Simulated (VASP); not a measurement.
# BiClO (P4/nmm) in VASP: notebook

The runs below take BiClO through Born charges and dielectric tensor, band structure, with PBE, PBEsol, RPBE, revPBE, BLYP.

Everything below comes from runs of VASP 6.6.1. Logs are shortened: lines on timing, memory, paths and dates and some standing lists are left out, and cuts for length are marked.

## 1. The structure

It takes space group P4/nmm (No. 129, tetragonal). Conventional cell: a = 3.886 Å, b = 3.886 Å, c = 7.349 Å, α = 90.00°, β = 90.00°, γ = 90.00°. Bi (site symmetry 4mm) has 4 O at 2.31 Å as nearest neighbours. Around Cl (site symmetry 4mm) lie 5 Bi at 3.06 to 3.50 Å and 4 O at 3.24 Å and 4 Cl at 3.50 Å. Around O (site symmetry -4m2) lie 4 Bi at 2.31 Å.

## 2. Born charges and dielectric tensor, PBE

INCAR

```
ALGO = Normal
EDIFF = 1E-8
ENCUT = 520
GGA = PE
ISIF = 2
ISMEAR = 0
KPAR = 4
LASPH = True
LCHARG = False
LEPSILON = True
LREAL = False
LWAVE = False
NELM = 100
PREC = Accurate
SIGMA = 0.02
```

KPOINTS

```
k-points
0
Gamma
  8 8 4
```

POSCAR

```
BiClO
1.0
    3.8855100000      0.0000000000      0.0000000000
    0.0000000000      3.8855100000      0.0000000000
    0.0000000000      0.0000000000      7.3489000000
Bi Cl O
2 2 2
Direct
    0.0000000000      0.5000000000      0.6709600000
    0.5000000000      0.0000000000      0.3290400000
    0.5000000000      0.0000000000      0.8528000000
    0.0000000000      0.5000000000      0.1472000000
    0.5000000000      0.5000000000      0.5000000000
    0.0000000000      0.0000000000      0.5000000000
```

Potentials or basis: VASP PAW PBE potentials, release 64 (Bi_d, Cl, O).

Command:

```bash
$ cat potpaw_PBE.64/Bi_d/POTCAR potpaw_PBE.64/Cl/POTCAR potpaw_PBE.64/O/POTCAR > POTCAR
$ mpirun -np 4 vasp_std > vasp.out
```

OUTCAR:

```text
EDIFF = 1E-8
   ENCUT = 520
   GGA = PE
   ISIF = 2
   ISMEAR = 0
   LASPH = True
   LEPSILON = True
   LREAL = False
   NELM = 100
   PREC = Accurate

 ion  position               nearest neighbor table
   1  0.000  0.500  0.671-   5 2.31   6 2.31   6 2.31   5 2.31   3 3.06   3 3.06   3 3.06   3 3.06
                             2 3.72   2 3.72   2 3.72   2 3.72
   2  0.500  0.000  0.329-   5 2.31   6 2.31   5 2.31   6 2.31   4 3.06   4 3.06   4 3.06   4 3.06
                             1 3.72   1 3.72   1 3.72   1 3.72
   3  0.500  0.000  0.853-   1 3.06   1 3.06   1 3.06   1 3.06
   4  0.000  0.500  0.147-   2 3.06   2 3.06   2 3.06   2 3.06
   5  0.500  0.500  0.500-   1 2.31   2 2.31   2 2.31   1 2.31
   6  0.000  0.000  0.500-   1 2.31   2 2.31   1 2.31   2 2.31

  LATTYP: Found a simple tetragonal cell.
 ALAT       =     3.8855100000
 C/A-ratio  =     1.8913604649

  Lattice vectors:

 A1 = (   3.8855100000,   0.0000000000,   0.0000000000)
 A2 = (   0.0000000000,   3.8855100000,   0.0000000000)
 A3 = (   0.0000000000,   0.0000000000,   7.3489000000)

Analysis of symmetry for initial positions (statically):
=====================================================================
 Subroutine PRICEL returns:
 Original cell was already a primitive cell.

 Routine SETGRP: Setting up the symmetry group for a
 simple tetragonal supercell.

 Subroutine GETGRP returns: Found 16 space group operations
 (whereof  8 operations were pure point group operations)
 out of a pool of 16 trial point group operations.

The static configuration has the point symmetry D_2d.
 The point group associated with its full space group is D_4h.

Analysis of symmetry for dynamics (positions and initial velocities):
=====================================================================
 Subroutine PRICEL returns:
 Original cell was already a primitive cell.

 Routine SETGRP: Setting up the symmetry group for a
 simple tetragonal supercell.

 Subroutine GETGRP returns: Found 16 space group operations
 (whereof  8 operations were pure point group operations)
 out of a pool of 16 trial point group operations.

The dynamic configuration has the point symmetry D_2d.
 The point group associated with its full space group is D_4h.

 Subroutine INISYM returns: Found 16 space group operations
 (whereof  8 operations are pure point group operations),
 and found     1 'primitive' translations

----------------------------------------------------------------------------------------

                                     Primitive cell

  volume of cell :     110.9477

  direct lattice vectors                    reciprocal lattice vectors
     3.885510000  0.000000000  0.000000000     0.257366472  0.000000000  0.000000000
     0.000000000  3.885510000  0.000000000     0.000000000  0.257366472  0.000000000
     0.000000000  0.000000000  7.348900000     0.000000000  0.000000000  0.136074787

  length of vectors
     3.885510000  3.885510000  7.348900000     0.257366472  0.257366472  0.136074787

  position of ions in fractional coordinates (direct lattice)
     0.000000000  0.500000000  0.670960000
     0.500000000  0.000000000  0.329040000
     0.500000000  0.000000000  0.852800000
     0.000000000  0.500000000  0.147200000
     0.500000000  0.500000000  0.500000000
     0.000000000  0.000000000  0.500000000

  ion indices of the primitive-cell ions
   primitive index   ion index
                 1           1
                 2           2
                 3           3
                 4           4
                 5           5
                 6           6

----------------------------------------------------------------------------------------

 KPOINTS: k-points

Automatic generation of k-mesh.
 Grid dimensions read from file:
 generate k-points for:    8    8    4

 Generating k-lattice:

  Cartesian coordinates                     Fractional coordinates (reciprocal lattice)
     0.032170809  0.000000000  0.000000000     0.125000000  0.000000000  0.000000000
     0.000000000  0.032170809  0.000000000     0.000000000  0.125000000  0.000000000
     0.000000000  0.000000000  0.034018697     0.000000000  0.000000000  0.250000000

  Length of vectors
     0.032170809  0.032170809  0.034018697

  Shift w.r.t. Gamma in fractional coordinates (k-lattice)
     0.000000000  0.000000000  0.000000000

 Subroutine IBZKPT returns following result:
 ===========================================

 Found     45 irreducible k-points:

 Following reciprocal coordinates:
            Coordinates               Weight
[... 52 lines left out ...]
   TEBEG  =    0.0;   TEEND  =   0.0 temperature during run
   PSTRESS=    0.0 pullay stress
   NELECT =      56.0000    total number of electrons
   NUPDOWN=      -1.0000    fix difference up-down
   EMIN   =  10.00;   EMAX   =-10.00  energy-range for DOS
   EFERMI =   0.00;   METHOD = LEGACY
   ISMEAR =     0;   SIGMA  =   0.02  broadening in eV -4-tet -1-fermi 0-gaus
   EFERMI_NEDOS =   21; number of points for ismear=-14 and -15
   IALGO  =     38    algorithm
   IMIX   =      4    mixing-type and parameters
     AMIX     =   0.40;   BMIX     =  1.00
     AMIX_MAG =   1.60;   BMIX_MAG =  1.00
  volume/ion in A,a.u.               =      18.49       124.79
  Fermi-wavevector in a.u.,A,eV,Ry     =   1.303461  2.463184 23.116442  1.699011
  Thomas-Fermi vector in A             =   2.434462
   LORBIT       =      0    0 simple, 1 ext, 2 COOP (PROOUT), +10 PAW based schemes
   GGA     = PE    functional components
   LHFCALC =     F    Hartree Fock is set to
   AEXX    =    0.0000 exact exchange contribution
   IVDW    =     0    specifies the selected vdW correction
   LEPSILON=     T    determine dielectric tensor
   LRPA    =     F    only Hartree local field effects (RPA)
 non-spin polarized calculation
 Gauss-broadening in eV      SIGMA  =   0.02
  energy-cutoff  :      520.00
  volume of cell :      110.95
 maximum number of plane-waves:      3014
 NGX is ok and might be reduce to    30
   NGX = 15   NGY = 15   NGZ = 27

--------------------------------------- Ionic step        1  -------------------------------------------

 number of electron      55.9999991 magnetization

 E-fermi :   4.9104     XC(G=0): -10.3098

 val. band max:        4.8085564702   @ k =   0.3750   0.0000   0.5000
 cond. band min:       7.4486564874   @ k =   0.0000   0.0000   0.5000
 fundamental gap:      2.6401000172
 Fermi energy:         4.9104412974

 k-point     1 :       0.0000    0.0000    0.0000
  band No.  band energies     occupation
      1     -17.1420      2.00000
      2     -16.9385      2.00000
      3     -16.9385      2.00000
      4     -16.9324      2.00000
      5     -16.9310      2.00000
      6     -16.8971      2.00000
[... 853 lines left out ...]
     32      10.1539      0.00000
     33      11.0065      0.00000

 [... further k-points ...]

  FORCE on cell =-STRESS in cart. coord.  units (eV):
  Direction    XX          YY          ZZ          XY          YZ          ZX
  --------------------------------------------------------------------------------------
  -------------------------------------------------------------------------------------
  Total        2.9562364      2.9562364      2.8036035      0.0000000      0.0000000      0.0000000
  in kB       42.6905097     42.6905097     40.4863639      0.0000000      0.0000000      0.0000000
  external PRESSURE =      41.9557945 kB  Pullay stress =       0.0000000 kB

 VOLUME and BASIS-vectors are now :
 -----------------------------------------------------------------------------
  energy-cutoff  :      520.00
  volume of cell :      110.95
      direct lattice vectors                 reciprocal lattice vectors
     3.885510000  0.000000000  0.000000000     0.257366472  0.000000000  0.000000000
     0.000000000  3.885510000  0.000000000     0.000000000  0.257366472  0.000000000
     0.000000000  0.000000000  7.348900000     0.000000000  0.000000000  0.136074787

 POSITION                                       TOTAL-FORCE (eV/Angst)
 -----------------------------------------------------------------------------------
      0.00000      1.94276      4.93082        -0.000000     -0.000000      0.386466
      1.94276      0.00000      2.41808        -0.000000      0.000000     -0.386466
      1.94276      0.00000      6.26714        -0.000000     -0.000000      0.024989
      0.00000      1.94276      1.08176        -0.000000      0.000000     -0.024989
      1.94276      1.94276      3.67445         0.000000     -0.000000      0.000000
      0.00000      0.00000      3.67445        -0.000000      0.000000      0.000000
 -----------------------------------------------------------------------------------
    total drift:                                0.000000      0.000000      0.000000

  FREE ENERGIE OF THE ION-ELECTRON SYSTEM (eV)
  ---------------------------------------------------
  free  energy   TOTEN  =       -28.8041686480 eV

  energy  without entropy=      -28.8041686480  energy(sigma->0) =      -28.80416865

 HEAD OF MICROSCOPIC STATIC DIELECTRIC TENSOR (INDEPENDENT PARTICLE, excluding Hartree and local field effects)
 ------------------------------------------------------
           6.862031     0.000000     0.000000
           0.000000     6.862031     0.000000
           0.000000     0.000000     5.879515
 ------------------------------------------------------

 Free energy of the ion-electron system (eV)
  ---------------------------------------------------
  ---------------------------------------------------
  free energy    TOTEN  =        -1.83601206 eV

  energy without entropy =       -1.83601206

------------------------ aborting loop because EDIFF is reached ----------------------------------------

--------------------------------------- Ionic step        2  -------------------------------------------

------------------------ aborting loop because EDIFF is reached ----------------------------------------

--------------------------------------- Ionic step        3  -------------------------------------------

 Free energy of the ion-electron system (eV)
  ---------------------------------------------------
  ---------------------------------------------------
  free energy    TOTEN  =        -1.37954047 eV

  energy without entropy =       -1.37954047

------------------------ aborting loop because EDIFF is reached ----------------------------------------

 PIEZOELECTRIC TENSOR FIELD DIRECTION 3  (e Angst)
 -----------------------------------------------------------------------------
    -0.00143  0.00000  0.00000           ( -0.00001  0.00000  0.00000)
     0.00000 -0.00143  0.00000           (  0.00000 -0.00001  0.00000)
     0.00000  0.00000  0.00044           (  0.00000  0.00000  0.00001)

 PIEZOELECTRIC TENSOR FIELD DIRECTION 3  (C/m^2)
 -----------------------------------------------------------------------------
    -0.00021  0.00000  0.00000
     0.00000 -0.00021  0.00000
     0.00000  0.00000  0.00006

 MACROSCOPIC STATIC DIELECTRIC TENSOR (including local field effects in DFT)
 ------------------------------------------------------
           6.528000     0.000000     0.000000
           0.000000     6.528000     0.000000
           0.000000     0.000000     5.142116
 ------------------------------------------------------

 PIEZOELECTRIC TENSOR (including local field effects)  for field in x, y, z        (e  Angst)
          XX          YY          ZZ          XY          YZ          ZX
  --------------------------------------------------------------------------------
  x    -0.00000     0.00000     0.00000     0.00000     0.00000     0.00000
  y     0.00000     0.00000     0.00000     0.00000     0.00000     0.00000
  z     0.00000     0.00000     0.00000     0.00000     0.00000     0.00000

 PIEZOELECTRIC TENSOR (including local field effects)  for field in x, y, z        (C/m^2)
          XX          YY          ZZ          XY          YZ          ZX
  --------------------------------------------------------------------------------
  x    -0.00000     0.00000     0.00000     0.00000     0.00000     0.00000
  y     0.00000     0.00000     0.00000     0.00000     0.00000     0.00000
  z     0.00000     0.00000     0.00000     0.00000     0.00000     0.00000

 BORN EFFECTIVE CHARGES (including local field effects) (in |e|, cummulative output)
 ---------------------------------------------------------------------------------
 ion    1
    1     5.37439     0.00000     0.00000
    2     0.00000     5.37439    -0.00000
    3     0.00000     0.00000     3.55394
 ion    2
    1     5.37439     0.00000     0.00000
    2     0.00000     5.37439    -0.00000
    3     0.00000     0.00000     3.55394
 ion    3
    1    -2.08444     0.00000     0.00000
    2     0.00000    -2.08444     0.00000
    3     0.00000     0.00000    -1.45083
 ion    4
    1    -2.08444     0.00000     0.00000
    2     0.00000    -2.08444     0.00000
    3     0.00000     0.00000    -1.45083
 ion    5
    1    -3.28995     0.00000     0.00000
    2     0.00000    -3.28995     0.00000
    3     0.00000     0.00000    -2.10311
 ion    6
    1    -3.28995     0.00000     0.00000
    2     0.00000    -3.28995     0.00000
    3     0.00000     0.00000    -2.10311
```

Run time: 6.9 min. Hardware: 4 MPI ranks of Intel Xeon 6975P-C (Granite Rapids), shared host; peak memory 0.72 GiB.

Results:

* Band gap on the k mesh: 2.64 eV, indirect (least direct gap 3.01 eV)
* Electronic dielectric tensor (diagonal): 6.53, 6.53, 5.14
* Born charges (mean of the diagonal): Bi +4.77; Cl -1.87; O -2.89 e

Levels at points of the mesh, in eV from the valence-band top:
| k point | band 26 | band 27 | band 28 | band 29 | band 30 | band 31 |
| --- | --- | --- | --- | --- | --- | --- |
| (0.00, 0.00, 0.00) | -1.06 | -0.98 | -0.75 | 3.13 | 3.83 | 5.38 |
| (0.50, 0.00, 0.00) | -0.93 | -0.08 | -0.08 | 4.65 | 4.65 | 5.28 |
| (0.50, 0.50, 0.00) | -0.73 | -0.65 | -0.65 | 4.14 | 4.14 | 5.90 |
| (0.00, 0.00, 0.50) | -0.81 | -0.41 | -0.37 | 2.64 | 3.04 | 5.40 |
| (0.50, 0.00, 0.50) | -0.71 | -0.08 | -0.08 | 4.45 | 4.45 | 5.36 |
| (0.50, 0.50, 0.50) | -1.42 | -0.65 | -0.65 | 4.52 | 4.52 | 6.11 |

Electronic dielectric tensor:
```
6.53 0.00 0.00
0.00 6.53 0.00
0.00 0.00 5.14
```

Born effective charge tensors (e):
atom 1, Bi
```
5.37 0.00 0.00
0.00 5.37 0.00
0.00 0.00 3.55
```
atom 2, Bi
```
5.37 0.00 0.00
0.00 5.37 0.00
0.00 0.00 3.55
```
atom 3, Cl
```
-2.08  0.00  0.00
 0.00 -2.08  0.00
 0.00  0.00 -1.45
```
atom 4, Cl
```
-2.08  0.00  0.00
 0.00 -2.08  0.00
 0.00  0.00 -1.45
```
atom 5, O
```
-3.29  0.00  0.00
 0.00 -3.29  0.00
 0.00  0.00 -2.10
```
atom 6, O
```
-3.29  0.00  0.00
 0.00 -3.29  0.00
 0.00  0.00 -2.10
```

Caveat: spin-orbit coupling is left out, which as a rule narrows the gap of such compounds by several tenths of an eV. A k mesh can miss the band edges.

[end of part 1 of 2]
